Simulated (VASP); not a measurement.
# Gap, carriers and strain in BaS (Fm-3m), part 3 of 9

Aim: the gap of BaS, the masses at its band edges and their response to strain. The start is a cell from a database of measured crystal structures.

VASP 6.6.1, plane waves and PAW; the level of theory is named at each step.

So far, least gap on mesh and path (eV): step 3 (bands on a dense mesh, PBE) 2.11; step 5 (bands with spin-orbit coupling, PBE, spin-orbit coupling) 2.06.

**6. Effective masses with spin-orbit coupling**

Level of this step: PBE, spin-orbit coupling; plane waves and PAW (Ba_sv, S) (VASP).

The masses are taken again with the coupling, at the edges of the step before.

INCAR

```
SYSTEM = BaS
PREC = Accurate
ENCUT = 400
EDIFF = 1E-08
NELM = 100
ISMEAR = 0
SIGMA = 0.02
LREAL = .FALSE.
ALGO = Normal
GGA = PE
LNONCOLLINEAR = .TRUE.
MAGMOM = 0 0 0 0 0 0
NBANDS = 28
GGA_COMPAT = .FALSE.
LASPH = .TRUE.
LSORBIT = .TRUE.
LORBIT = 11
LWAVE = .FALSE.
LCHARG = .FALSE.
KPAR = 4
```

POSCAR

```
BaS
1.0
    0.0000000000      3.1937500000      3.1937500000
    3.1937500000      0.0000000000      3.1937500000
    3.1937500000      3.1937500000      0.0000000000
Ba S
1 1
Direct
    0.0000000000      0.0000000000      0.0000000000
    0.5000000000      0.5000000000      0.5000000000
```

KPOINTS

```
Automatic mesh
0
Gamma
8 8 8
0 0 0
```

KPOINTS_OPT

```
points round the band edges
26
Reciprocal
  0.0000000000   0.0000000000   0.0000000000 1
  0.5000000000   0.5000000000   0.0000000000 1
 -0.0000000000  -0.0040664088  -0.0040664088 1
  0.0000000000   0.0040664088   0.0040664088 1
 -0.0040664088   0.0000000000  -0.0040664088 1
  0.0040664088   0.0000000000   0.0040664088 1
 -0.0040664088  -0.0040664088   0.0000000000 1
  0.0040664088   0.0040664088   0.0000000000 1
 -0.0000000000  -0.0152490330  -0.0152490330 1
  0.0000000000   0.0152490330   0.0152490330 1
 -0.0152490330   0.0000000000  -0.0152490330 1
  0.0152490330   0.0000000000   0.0152490330 1
 -0.0152490330  -0.0152490330   0.0000000000 1
  0.0152490330   0.0152490330   0.0000000000 1
  0.5000000000   0.4959335912  -0.0040664088 1
  0.5000000000   0.5040664088   0.0040664088 1
  0.4959335912   0.5000000000  -0.0040664088 1
  0.5040664088   0.5000000000   0.0040664088 1
  0.4959335912   0.4959335912   0.0000000000 1
  0.5040664088   0.5040664088   0.0000000000 1
  0.5000000000   0.4847509670  -0.0152490330 1
  0.5000000000   0.5152490330   0.0152490330 1
  0.4847509670   0.5000000000  -0.0152490330 1
  0.5152490330   0.5000000000   0.0152490330 1
  0.4847509670   0.4847509670   0.0000000000 1
  0.5152490330   0.5152490330   0.0000000000 1
```

The projector-augmented-wave data sets are Ba_sv and S (PBE family, release 64).

Command:

```sh
> mpirun -np 4 vasp_ncl
```

Log:

```text
[... set-up lines as in an earlier step ...]
 entering main loop
       N       E                     dE             d eps       ncg     rms          rms(c)
[... 12 cycles as in an earlier step ...]
DAV:  13    -0.103793036420E+02   -0.24088E-05   -0.30598E-06  2052   0.123E-02    0.471E-03
DAV:  14    -0.103793039170E+02   -0.27500E-06   -0.92996E-07  1796   0.617E-03    0.125E-03
DAV:  15    -0.103793039016E+02    0.15384E-07   -0.37901E-08  2124   0.106E-03    0.892E-04
DAV:  16    -0.103793039170E+02   -0.15346E-07   -0.11316E-08  1672   0.820E-04    0.336E-04
DAV:  17    -0.103793039336E+02   -0.16563E-07   -0.37123E-09   980   0.370E-04    0.404E-04
DAV:  18    -0.103793039466E+02   -0.13051E-07   -0.88031E-10   964   0.182E-04    0.101E-04
DAV:  19    -0.103793039440E+02    0.26093E-08   -0.23143E-10   928   0.933E-05
   1 F= -.10379304E+02 E0= -.10379304E+02  d E =-.265787E-40  mag=     0.0000    -0.0000    -0.0000
 Start KPOINTS_OPT (optional k-point list driver)
k-point batch [1-26\26]
       N       E                     dE             ncg
DAV:   1    -0.585196043437E+03   -0.61900E+04     1456
DAV:   2    -0.288734776299E+04   -0.23022E+04     1888
DAV:   3    -0.304585858601E+04   -0.15851E+03     1964
DAV:   4    -0.304994103767E+04   -0.40825E+01     1964
DAV:   5    -0.304999631956E+04   -0.55282E-01     1704
DAV:   6    -0.304999819076E+04   -0.18712E-02     1920
DAV:   7    -0.304999824321E+04   -0.52451E-04     1740
DAV:   8    -0.304999824536E+04   -0.21486E-05     1772
DAV:   9    -0.304999824545E+04   -0.88941E-07     1248
DAV:  10    -0.304999824546E+04   -0.47953E-08     1232
```

The job ended after 26 s (4 MPI ranks of Intel Xeon 6975P-C (Granite Rapids), shared host; peak memory 1.2 GiB; 99 s of CPU time).

From OUTCAR (step 6):

```text
   NELECT =      16.0000    total number of electrons

 E-fermi :   1.6846

 k-point     1 :       0.0000    0.0000    0.0000
  band No.  band energies     occupation
    ...
     12       1.3587      1.00000
     13       1.5020      1.00000
     14       1.5020      1.00000
     15       1.5020      1.00000
     16       1.5020      1.00000
     17       5.0500      0.00000
     18       5.0500      0.00000
     19       5.2948      0.00000
     20       5.2948      0.00000
     21       5.2948      0.00000
    ...

  Total        0.5756798      0.5756798      0.5756798     -0.0000000      0.0000000      0.0000000
  in kB       14.1565967     14.1565967     14.1565967     -0.0000000      0.0000000      0.0000000
  external PRESSURE =      14.1565967 kB  Pullay stress =       0.0000000 kB

  FREE ENERGIE OF THE ION-ELECTRON SYSTEM (eV)
  ---------------------------------------------------
  free  energy   TOTEN  =       -10.3793039440 eV

  energy  without entropy=      -10.3793039440  energy(sigma->0) =      -10.37930394

 Spin-Orbit-Coupling matrix elements
 Ion:    1  E_soc:     -0.3889636
 Ion:    2  E_soc:     -0.0023875

 magnetization (x)
# of ion       s       p       d       tot
------------------------------------------
    1        0.000   0.000  -0.000  -0.000
    2       -0.000   0.000   0.000  -0.000
--------------------------------------------------
tot         -0.000   0.000  -0.000  -0.000

 magnetization (y)
# of ion       s       p       d       tot
------------------------------------------
    1        0.000   0.000  -0.000  -0.000
    2       -0.000   0.000   0.000   0.000
--------------------------------------------------
tot         -0.000   0.000  -0.000   0.000

 magnetization (z)
# of ion       s       p       d       tot
------------------------------------------
    1       -0.000   0.000   0.000  -0.000
    2       -0.000   0.000   0.000  -0.000
--------------------------------------------------
tot         -0.000   0.000   0.000  -0.000

[... 10 parts as in an earlier step ...]

[... 8 further parts left out ...]
```

This step gave:

* SCF cycles: 19
* pressure: 1.416 GPa

The spin moment in the PAW sphere vanishes on all atoms.

On-site spin-orbit energy by atom:

```
atom  on-site spin-orbit energy (eV)
 Ba1                          -0.389
  S2                          -0.002
```

Central differences; holes have negative curvature. Effective masses along the Cartesian axes:

```
edge  band from the gap  direction  step (Å⁻¹)  mass (electron masses)
 VBM                 -1          x       0.008                  -2.427
 VBM                 -2          x       0.008                  -2.427
 VBM                 -3          x       0.008                 -0.2909
 VBM                 -4          x       0.008                 -0.2909
 VBM                 -1          y       0.008                  -2.427
 VBM                 -2          y       0.008                  -2.427
 VBM                 -3          y       0.008                 -0.2909
 VBM                 -4          y       0.008                 -0.2909
 VBM                 -1          z       0.008                  -2.427
 VBM                 -2          z       0.008                  -2.427
 VBM                 -3          z       0.008                 -0.2909
 VBM                 -4          z       0.008                 -0.2909
 VBM                 -1          x        0.03                   -2.44
 VBM                 -2          x        0.03                   -2.44
 VBM                 -3          x        0.03                 -0.3008
 VBM                 -4          x        0.03                 -0.3008
 VBM                 -1          y        0.03                   -2.44
 VBM                 -2          y        0.03                   -2.44
 VBM                 -3          y        0.03                 -0.3008
 VBM                 -4          y        0.03                 -0.3008
 VBM                 -1          z        0.03                   -2.44
 VBM                 -2          z        0.03                   -2.44
 VBM                 -3          z        0.03                 -0.3008
 VBM                 -4          z        0.03                 -0.3008
 CBM                  1          x       0.008                   0.315
 CBM                  2          x       0.008                   0.315
 CBM                  1          y       0.008                   0.315
 CBM                  2          y       0.008                   0.315
 CBM                  1          z       0.008                   1.259
 CBM                  2          z       0.008                   1.259
 CBM                  1          x        0.03                  0.3157
 CBM                  2          x        0.03                  0.3157
 CBM                  1          y        0.03                  0.3157
 CBM                  2          y        0.03                  0.3157
 CBM                  1          z        0.03                   1.259
 CBM                  2          z        0.03                   1.259
```

(Continued in part 4 of 9.)

[Lines on the potential files, build, host, timing and source positions are cut from VASP's logs without a mark.]

[Logs are printed without paths, hosts, clocks, repeated set-up lines and the standing remarks that a program may print on its own settings, such as how far it seeks lower states.]

[Hosts, paths, dates, database ids (printed as entryN), source tags and the programs' standing remarks are cut or masked in the printed files.]

[In band tables of VASP the shares of atoms and orbitals are scaled to a sum of 1 inside the atoms' spheres.]

[Gaps and slopes under strain along one axis are those of the sampled path and mesh points; where strain splits equal valleys, another of them can be the edge.]
